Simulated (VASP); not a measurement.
# MgAu (Pm-3m) in VASP: further runs, part 2 of 2

VASP 6.6.1.

**3. Single point, RPBE**

INCAR reads:

```
ALGO     = Normal         # electronic algorithm
EDIFF    = 1E-7           # SCF threshold, eV
ENCUT    = 520            # plane-wave cutoff, eV
GGA      = RP             # functional
ISIF     = 2              # what is computed and relaxed
ISMEAR   = -1             # smearing method
LASPH    = T              # aspherical terms in the spheres
LCHARG   = F              # write CHGCAR
LREAL    = F              # projectors in reciprocal space
LWAVE    = F              # write WAVECAR
NBANDS   = 14             # bands
NELM     = 100            # most SCF steps
PREC     = Accurate       # precision mode
SIGMA    = 0.01           # smearing width, eV
```

KPOINTS reads:

```
k-points
0
Gamma
  5 5 5
```

POSCAR reads:

```
MgAu
1.0
    3.2590000000      0.0000000000      0.0000000000
    0.0000000000      3.2590000000      0.0000000000
    0.0000000000      0.0000000000      3.2590000000
Mg Au
1 1
Direct
    0.5000000000      0.5000000000      0.5000000000
    0.0000000000      0.0000000000      0.0000000000
```

Potentials or basis: VASP PAW PBE potentials, release 64 (Mg, Au).

Started as:

```console
> cat potpaw_PBE.64/Mg/POTCAR potpaw_PBE.64/Au/POTCAR > POTCAR
> mpirun -np 1 vasp_std > vasp.out
```

OUTCAR:

```text
EDIFF = 1E-7
   ENCUT = 520
   GGA = RP
   ISIF = 2
   ISMEAR = -1
   LASPH = T
   LREAL = F
   NELM = 100
   PREC = Accurate

 ion  position               nearest neighbor table
   1  0.500  0.500  0.500-   2 2.82   2 2.82   2 2.82   2 2.82   2 2.82   2 2.82   2 2.82   2 2.82

   2  0.000  0.000  0.000-   1 2.82   1 2.82   1 2.82   1 2.82   1 2.82   1 2.82   1 2.82   1 2.82

  LATTYP: Found a simple cubic cell.
 ALAT       =     3.2590000000

  Lattice vectors:

 A1 = (   3.2590000000,   0.0000000000,   0.0000000000)
 A2 = (   0.0000000000,   3.2590000000,   0.0000000000)
 A3 = (   0.0000000000,   0.0000000000,   3.2590000000)

Analysis of symmetry for initial positions (statically):
=====================================================================
 Subroutine PRICEL returns:
 Original cell was already a primitive cell.

 Routine SETGRP: Setting up the symmetry group for a
 simple cubic supercell.

 Subroutine GETGRP returns: Found 48 space group operations
 (whereof 48 operations were pure point group operations)
 out of a pool of 48 trial point group operations.

The static configuration has the point symmetry O_h .

Analysis of symmetry for dynamics (positions and initial velocities):
=====================================================================
 Subroutine PRICEL returns:
 Original cell was already a primitive cell.

 Routine SETGRP: Setting up the symmetry group for a
 simple cubic supercell.

 Subroutine GETGRP returns: Found 48 space group operations
 (whereof 48 operations were pure point group operations)
 out of a pool of 48 trial point group operations.

The dynamic configuration has the point symmetry O_h .

 Subroutine INISYM returns: Found 48 space group operations
 (whereof 48 operations are pure point group operations),
 and found     1 'primitive' translations

----------------------------------------------------------------------------------------

                                     Primitive cell

  volume of cell :      34.6141

  direct lattice vectors                    reciprocal lattice vectors
     3.259000000  0.000000000  0.000000000     0.306842590  0.000000000  0.000000000
     0.000000000  3.259000000  0.000000000     0.000000000  0.306842590  0.000000000
     0.000000000  0.000000000  3.259000000     0.000000000  0.000000000  0.306842590

  length of vectors
     3.259000000  3.259000000  3.259000000     0.306842590  0.306842590  0.306842590

  position of ions in fractional coordinates (direct lattice)
     0.500000000  0.500000000  0.500000000
     0.000000000  0.000000000  0.000000000

  ion indices of the primitive-cell ions
   primitive index   ion index
                 1           1
                 2           2

----------------------------------------------------------------------------------------

 KPOINTS: k-points

Automatic generation of k-mesh.
 Grid dimensions read from file:
[... 25 lines left out ...]
  0.200000  0.200000  0.000000     12.000000
  0.400000  0.200000  0.000000     24.000000
  0.400000  0.400000  0.000000     12.000000
  0.200000  0.200000  0.200000      8.000000
  0.400000  0.200000  0.200000     24.000000
  0.400000  0.400000  0.200000     24.000000
  0.400000  0.400000  0.400000      8.000000
   k-points           NKPTS =     10   k-points in BZ     NKDIM =     10   number of bands    NBANDS=     14
   number of dos      NEDOS =    301   number of ions     NIONS =      2
   total plane-waves  NPLWV =  13824
   dimension x,y,z NGX =    24 NGY =   24 NGZ =   24
   dimension x,y,z NGXF=    48 NGYF=   48 NGZF=   48
   ions per type =               1   1
   NGX,Y,Z   is equivalent  to a cutoff of  12.24, 12.24, 12.24 a.u.
   NGXF,Y,Z  is equivalent  to a cutoff of  24.49, 24.49, 24.49 a.u.
 SYSTEM =  unknown system
   PREC   = accura    normal or accurate (medium, high low for compatibility)
   ISTART =      0    job   : 0-new  1-cont  2-samecut
   ICHARG =      2    charge: 1-file 2-atom 10-const
   ISPIN  =      1    spin polarized calculation?
   LNONCOLLINEAR =      F non collinear calculations
   LSORBIT =      F    spin-orbit coupling
   LASPH  =      T    aspherical Exc in radial PAW
   ENCUT  =  520.0 eV  38.22 Ry    6.18 a.u.   6.06  6.06  6.06*2*pi/ulx,y,z
   NELM   =    100;   NELMIN=  2; NELMDL= -5     # of ELM steps
   EDIFF  = 0.1E-06   stopping-criterion for ELM
   LREAL  =      F    real-space projection
   EDIFFG = 0.1E-05   stopping-criterion for IOM
   NSW    =      0    number of steps for IOM
   IBRION =     -1    ionic relax: 0-MD 1-quasi-New 2-CG
   NFREE  =      0    steps in history (QN), initial steepest desc. (CG)
   ISIF   =      2    stress and relaxation
   ISYM   =      2    0-nonsym 1-usesym 2-fastsym
   POTIM  = 0.5000    time-step for ionic-motion
   TEBEG  =    0.0;   TEEND  =   0.0 temperature during run
   PSTRESS=    0.0 pullay stress
   NELECT =      13.0000    total number of electrons
   NUPDOWN=      -1.0000    fix difference up-down
   EMIN   =  10.00;   EMAX   =-10.00  energy-range for DOS
   EFERMI =   0.00;   METHOD = LEGACY
   ISMEAR =    -1;   SIGMA  =   0.01  broadening in eV -4-tet -1-fermi 0-gaus
   EFERMI_NEDOS =   21; number of points for ismear=-14 and -15
   IALGO  =     38    algorithm
   IMIX   =      4    mixing-type and parameters
     AMIX     =   0.40;   BMIX     =  1.00
     AMIX_MAG =   1.60;   BMIX_MAG =  1.00
  volume/ion in A,a.u.               =      17.31       116.79
  Fermi-wavevector in a.u.,A,eV,Ry     =   1.181150  2.232049 18.981685  1.395114
  Thomas-Fermi vector in A             =   2.317429
   LORBIT       =      0    0 simple, 1 ext, 2 COOP (PROOUT), +10 PAW based schemes
   GGA     = RP    functional components
   LHFCALC =     F    Hartree Fock is set to
   AEXX    =    0.0000 exact exchange contribution
   IVDW    =     0    specifies the selected vdW correction
   LEPSILON=     F    determine dielectric tensor
   LRPA    =     F    only Hartree local field effects (RPA)
 non-spin polarized calculation
  energy-cutoff  :      520.00
  volume of cell :       34.61
 maximum number of plane-waves:       948
   NGX = 13   NGY = 13   NGZ = 13

 number of electron      12.9999996 magnetization

 Free energy of the ion-electron system (eV)
  ---------------------------------------------------
  ext. energy  EPLUGINS =         0.00000000
  ---------------------------------------------------
  free energy    TOTEN  =        -5.12147784 eV

  energy without entropy =       -5.11982432  energy(sigma->0) =       -5.12065108

 E-fermi :   6.5021     XC(G=0): -10.8878

 val. band max:        6.4840746632   @ k =   0.4000   0.2000   0.2000
 cond. band min:       7.3909658143   @ k =   0.4000   0.4000   0.2000
 fundamental gap:      0.9068911511
 Fermi energy:         6.5020500998

 k-point     1 :       0.0000    0.0000    0.0000
  band No.  band energies     occupation
      1      -2.1070      2.00000
      2       1.1858      2.00000
      3       1.1858      2.00000
      4       2.9458      2.00000
      5       2.9458      2.00000
      6       2.9458      2.00000
      7      12.4734      0.00000
      8      12.4734      0.00000
      9      12.4734      0.00000
     10      15.9165      0.00000
     11      15.9165      0.00000
     12      17.3342      0.00000
     13      24.4422      0.00000
     14      24.4422      0.00000
[... 139 lines left out ...]
      1       1.0928      2.00000
      2       1.2679      2.00000
      3       1.2679      2.00000
      4       3.3425      2.00000
      5       3.3425      2.00000
      6       5.8537      2.00000
      7       9.2208      0.00000
      8       9.2208      0.00000
      9      10.7930      0.00000
     10      12.7857      0.00000
     11      13.7610      0.00000
     12      13.7610      0.00000
     13      15.8233      0.00000
     14      28.3081      0.00000

------------------------ aborting loop because EDIFF is reached ----------------------------------------

  FORCE on cell =-STRESS in cart. coord.  units (eV):
  Direction    XX          YY          ZZ          XY          YZ          ZX
  --------------------------------------------------------------------------------------
  -------------------------------------------------------------------------------------
  Total        1.4736840      1.4736840      1.4736840      0.0000000      0.0000000      0.0000000
  in kB       68.2121711     68.2121711     68.2121711      0.0000000      0.0000000      0.0000000
  external PRESSURE =      68.2121711 kB  Pullay stress =       0.0000000 kB

 VOLUME and BASIS-vectors are now :
 -----------------------------------------------------------------------------
  energy-cutoff  :      520.00
  volume of cell :       34.61
      direct lattice vectors                 reciprocal lattice vectors
     3.259000000  0.000000000  0.000000000     0.306842590  0.000000000  0.000000000
     0.000000000  3.259000000  0.000000000     0.000000000  0.306842590  0.000000000
     0.000000000  0.000000000  3.259000000     0.000000000  0.000000000  0.306842590

 POSITION                                       TOTAL-FORCE (eV/Angst)
 -----------------------------------------------------------------------------------
      1.62950      1.62950      1.62950         0.000000      0.000000      0.000000
      0.00000      0.00000      0.00000         0.000000      0.000000      0.000000
 -----------------------------------------------------------------------------------
    total drift:                               -0.000000      0.000000      0.000000

  FREE ENERGIE OF THE ION-ELECTRON SYSTEM (eV)
  ---------------------------------------------------
  free  energy   TOTEN  =        -5.1214778385 eV

  energy  without entropy=       -5.1198243191  energy(sigma->0) =       -5.12065108
```

Run time: 5.4 s. Hardware: 1 thread of Intel Xeon Platinum 8259CL at 2.50GHz (Skylake/Cascade Lake), shared host; peak memory 0.13 GiB.

What came out:

| Item | Value |
| --- | --- |
| Free energy | -5.1215 eV |
| Pressure | 6.8 GPa |
| Band gap on the k mesh | none (metal or under the smearing width) |

Caveat: the k mesh is coarse (spacing up to 0.39 Å⁻¹), so the values aren't converged; the PAW data sets were made with another functional, which shifts forces and pressure a little. The run has no spin-orbit coupling, so splittings on Au are missing.

**4. Single point, RPBE**

INCAR reads:

```
SYSTEM = MgAu
  PREC = Accurate
  ENCUT = 520
  EDIFF = 1E-7
  ISMEAR = -1
  SIGMA = 0.01
  LREAL = .False.
  LASPH = .True.
  NELM = 60
  ALGO = Normal
  ISIF = 2
  LWAVE = .False.
  LCHARG = .False.
  GGA = RP
  NBANDS = 14
```

KPOINTS reads:

```
Automatic mesh
0
Gamma
  4 4 4
  0 0 0
```

POSCAR is that of step 3.

Potentials or basis: VASP PAW PBE potentials, release 64 (Mg, Au).

Started as:

```console
> cat potpaw_PBE.64/Mg/POTCAR potpaw_PBE.64/Au/POTCAR > POTCAR
> mpirun -np 1 vasp_std > vasp.out
```

OUTCAR:

```text
SYSTEM = MgAu
   PREC = Accurate
   ENCUT = 520
   EDIFF = 1E-7
   ISMEAR = -1
   LREAL = .False.
   LASPH = .True.
   NELM = 60
   ISIF = 2
   GGA = RP

 ion  position               nearest neighbor table
   1  0.500  0.500  0.500-   2 2.82   2 2.82   2 2.82   2 2.82   2 2.82   2 2.82   2 2.82   2 2.82

   2  0.000  0.000  0.000-   1 2.82   1 2.82   1 2.82   1 2.82   1 2.82   1 2.82   1 2.82   1 2.82

  LATTYP: Found a simple cubic cell.
 ALAT       =     3.2590000000

  Lattice vectors:

 A1 = (   3.2590000000,   0.0000000000,   0.0000000000)
 A2 = (   0.0000000000,   3.2590000000,   0.0000000000)
 A3 = (   0.0000000000,   0.0000000000,   3.2590000000)

Analysis of symmetry for initial positions (statically):
=====================================================================
 Subroutine PRICEL returns:
 Original cell was already a primitive cell.

 Routine SETGRP: Setting up the symmetry group for a
 simple cubic supercell.

 Subroutine GETGRP returns: Found 48 space group operations
 (whereof 48 operations were pure point group operations)
 out of a pool of 48 trial point group operations.

The static configuration has the point symmetry O_h .

Analysis of symmetry for dynamics (positions and initial velocities):
=====================================================================
 Subroutine PRICEL returns:
 Original cell was already a primitive cell.

 Routine SETGRP: Setting up the symmetry group for a
 simple cubic supercell.

 Subroutine GETGRP returns: Found 48 space group operations
 (whereof 48 operations were pure point group operations)
 out of a pool of 48 trial point group operations.

The dynamic configuration has the point symmetry O_h .

 Subroutine INISYM returns: Found 48 space group operations
 (whereof 48 operations are pure point group operations),
 and found     1 'primitive' translations

----------------------------------------------------------------------------------------

[... 106 lines left out ...]
   LEPSILON=     F    determine dielectric tensor
   LRPA    =     F    only Hartree local field effects (RPA)
 non-spin polarized calculation
  energy-cutoff  :      520.00
  volume of cell :       34.61
 maximum number of plane-waves:       952
   NGX = 13   NGY = 13   NGZ = 13

 number of electron      12.9999996 magnetization

 Free energy of the ion-electron system (eV)
  ---------------------------------------------------
  ext. energy  EPLUGINS =         0.00000000
  ---------------------------------------------------
  free energy    TOTEN  =        -5.22445479 eV

  energy without entropy =       -5.22445479  energy(sigma->0) =       -5.22445479

 E-fermi :   7.0583     XC(G=0): -10.8736

 val. band max:        6.8969030740   @ k =   0.5000   0.5000   0.2500
 cond. band min:       7.2264985996   @ k =   0.5000   0.5000   0.2500
 fundamental gap:      0.3295955256
 Fermi energy:         7.0582587233

 k-point     1 :       0.0000    0.0000    0.0000
  band No.  band energies     occupation
      1      -2.0864      2.00000
      2       1.2833      2.00000
      3       1.2833      2.00000
      4       3.0540      2.00000
      5       3.0540      2.00000
      6       3.0540      2.00000
      7      12.4794      0.00000
      8      12.4794      0.00000
      9      12.4794      0.00000
     10      15.9324      0.00000
     11      15.9324      0.00000
     12      17.3406      0.00000
     13      24.4648      0.00000
     14      24.4648      0.00000
[... 139 lines left out ...]
      1       1.1654      2.00000
      2       1.1654      2.00000
      3       1.1654      2.00000
      4       3.8337      2.00000
      5       3.8337      2.00000
      6       9.0485      0.00000
      7       9.0485      0.00000
      8       9.0485      0.00000
      9       9.6842      0.00000
     10      11.9362      0.00000
     11      13.1076      0.00000
     12      13.1076      0.00000
     13      13.1076      0.00000
     14      31.3300      0.00000

------------------------ aborting loop because EDIFF is reached ----------------------------------------

  FORCE on cell =-STRESS in cart. coord.  units (eV):
  Direction    XX          YY          ZZ          XY          YZ          ZX
  --------------------------------------------------------------------------------------
  -------------------------------------------------------------------------------------
  Total        1.6989588      1.6989588      1.6989588     -0.0000000     -0.0000000      0.0000000
  in kB       78.6394291     78.6394291     78.6394291     -0.0000000     -0.0000000      0.0000000
  external PRESSURE =      78.6394291 kB  Pullay stress =       0.0000000 kB

 VOLUME and BASIS-vectors are now :
 -----------------------------------------------------------------------------
  energy-cutoff  :      520.00
  volume of cell :       34.61
      direct lattice vectors                 reciprocal lattice vectors
     3.259000000  0.000000000  0.000000000     0.306842590  0.000000000  0.000000000
     0.000000000  3.259000000  0.000000000     0.000000000  0.306842590  0.000000000
     0.000000000  0.000000000  3.259000000     0.000000000  0.000000000  0.306842590

 POSITION                                       TOTAL-FORCE (eV/Angst)
 -----------------------------------------------------------------------------------
      1.62950      1.62950      1.62950         0.000000      0.000000      0.000000
      0.00000      0.00000      0.00000         0.000000      0.000000      0.000000
 -----------------------------------------------------------------------------------
    total drift:                                0.000000      0.000000      0.000000

  FREE ENERGIE OF THE ION-ELECTRON SYSTEM (eV)
  ---------------------------------------------------
  free  energy   TOTEN  =        -5.2244547932 eV

  energy  without entropy=       -5.2244547867  energy(sigma->0) =       -5.22445479
```

OSZICAR:

```text
N       E                     dE             d eps       ncg     rms          rms(c)
DAV:   1     0.526545641969E+02    0.52655E+02   -0.57522E+03   280   0.782E+02
DAV:   2    -0.477887979567E+01   -0.57433E+02   -0.54095E+02   328   0.166E+02
DAV:   3    -0.564828666668E+01   -0.86941E+00   -0.86860E+00   370   0.196E+01
DAV:   4    -0.565153264630E+01   -0.32460E-02   -0.32458E-02   322   0.139E+00
DAV:   5    -0.565156408061E+01   -0.31434E-04   -0.31434E-04   376   0.144E-01    0.527E+00
DAV:   6    -0.525750603227E+01    0.39406E+00   -0.15277E+00   292   0.970E+00    0.277E+00
DAV:   7    -0.523607584351E+01    0.21430E-01   -0.14856E-02   298   0.106E+00    0.158E+00
DAV:   8    -0.522442128344E+01    0.11655E-01   -0.69497E-03   292   0.649E-01    0.817E-02
DAV:   9    -0.522445007005E+01   -0.28787E-04   -0.14395E-04   364   0.777E-02    0.443E-02
DAV:  10    -0.522445451164E+01   -0.44416E-05   -0.10234E-05   346   0.284E-02    0.332E-03
DAV:  11    -0.522445461908E+01   -0.10744E-06   -0.10767E-07   328   0.245E-03    0.200E-03
DAV:  12    -0.522445480084E+01   -0.18176E-06   -0.35759E-08   200   0.178E-03    0.249E-04
DAV:  13    -0.522445479319E+01    0.76477E-08   -0.13667E-09   212   0.253E-04
   1 F= -.52244548E+01 E0= -.52244548E+01  d E =-.645695E-08
```

stdout:

```text
POSCAR found type information on POSCAR MgAu
 POSCAR found :  2 types and       2 ions
 scaLAPACK will be used
 -----------------------------------------------------------------------------
|                                                                             |
|                                                                             |
|     You enforced a specific xc type in the INCAR file but a different       |
|     I HOPE YOU KNOW WHAT YOU ARE DOING!                                     |
|                                                                             |
 -----------------------------------------------------------------------------

 LDA part: xc-table for (Slater+PW92), standard interpolation
 POSCAR, INCAR and KPOINTS ok, starting setup
 FFT: planning ... GRIDC
 FFT: planning ... GRID_SOFT
 FFT: planning ... GRID
 WAVECAR not read
 entering main loop
```

Run time: 6 s. Hardware: 1 thread of Intel Xeon Platinum 8259CL at 2.50GHz (Skylake/Cascade Lake), shared host; peak memory 0.13 GiB.

Results:

```
Free energy            : -5.2245 eV
Pressure               : 7.9 GPa
Band gap on the k mesh : none (metal or under the smearing width)
```

Levels at points of the mesh, in eV from the Fermi level:
```tsv
k point	band 2	band 3	band 4	band 5	band 6	band 7	band 8	band 9	band 10	band 11
(0.00, 0.00, 0.00)	-5.77	-5.77	-4.00	-4.00	-4.00	5.42	5.42	5.42	8.87	8.87
(0.50, 0.00, 0.00)	-5.48	-4.71	-4.71	-4.29	-3.91	-2.51	7.42	8.56	8.56	11.80
(0.50, 0.50, 0.00)	-5.63	-4.60	-4.60	-3.27	-1.35	-1.35	-0.54	4.00	11.53	12.25
(0.50, 0.50, 0.50)	-5.89	-5.89	-3.22	-3.22	1.99	1.99	1.99	2.63	4.88	6.05
```

Caveat: the k mesh is coarse (spacing up to 0.48 Å⁻¹), so the values aren't converged; the PAW data sets were made with another functional, which shifts forces and pressure a little. Spin-orbit coupling is left out, which matters for the levels of Au.

**5. Summary**

| k mesh | gap on the mesh (eV) | pressure (GPa) |
| --- | --- | --- |
| 2 × 2 × 2 | none | 8.7 |
| 5 × 5 × 5 | none | 6.8 |
| 4 × 4 × 4 | none | 7.9 |

Alike in all rows: task single point; level RPBE; potentials or basis VASP PAW PBE potentials, release 64 (Mg, Au); no spin polarisation; cell as given; cutoff (eV) 520; smearing fermi-dirac 0.01 eV; the mesh is coarse, so values aren't converged.

Caveats: all runs use coarse meshes; the PAW data sets were made with another functional, which shifts forces and pressure a little.

Absolute energies hang on the potentials; compare differences alone.
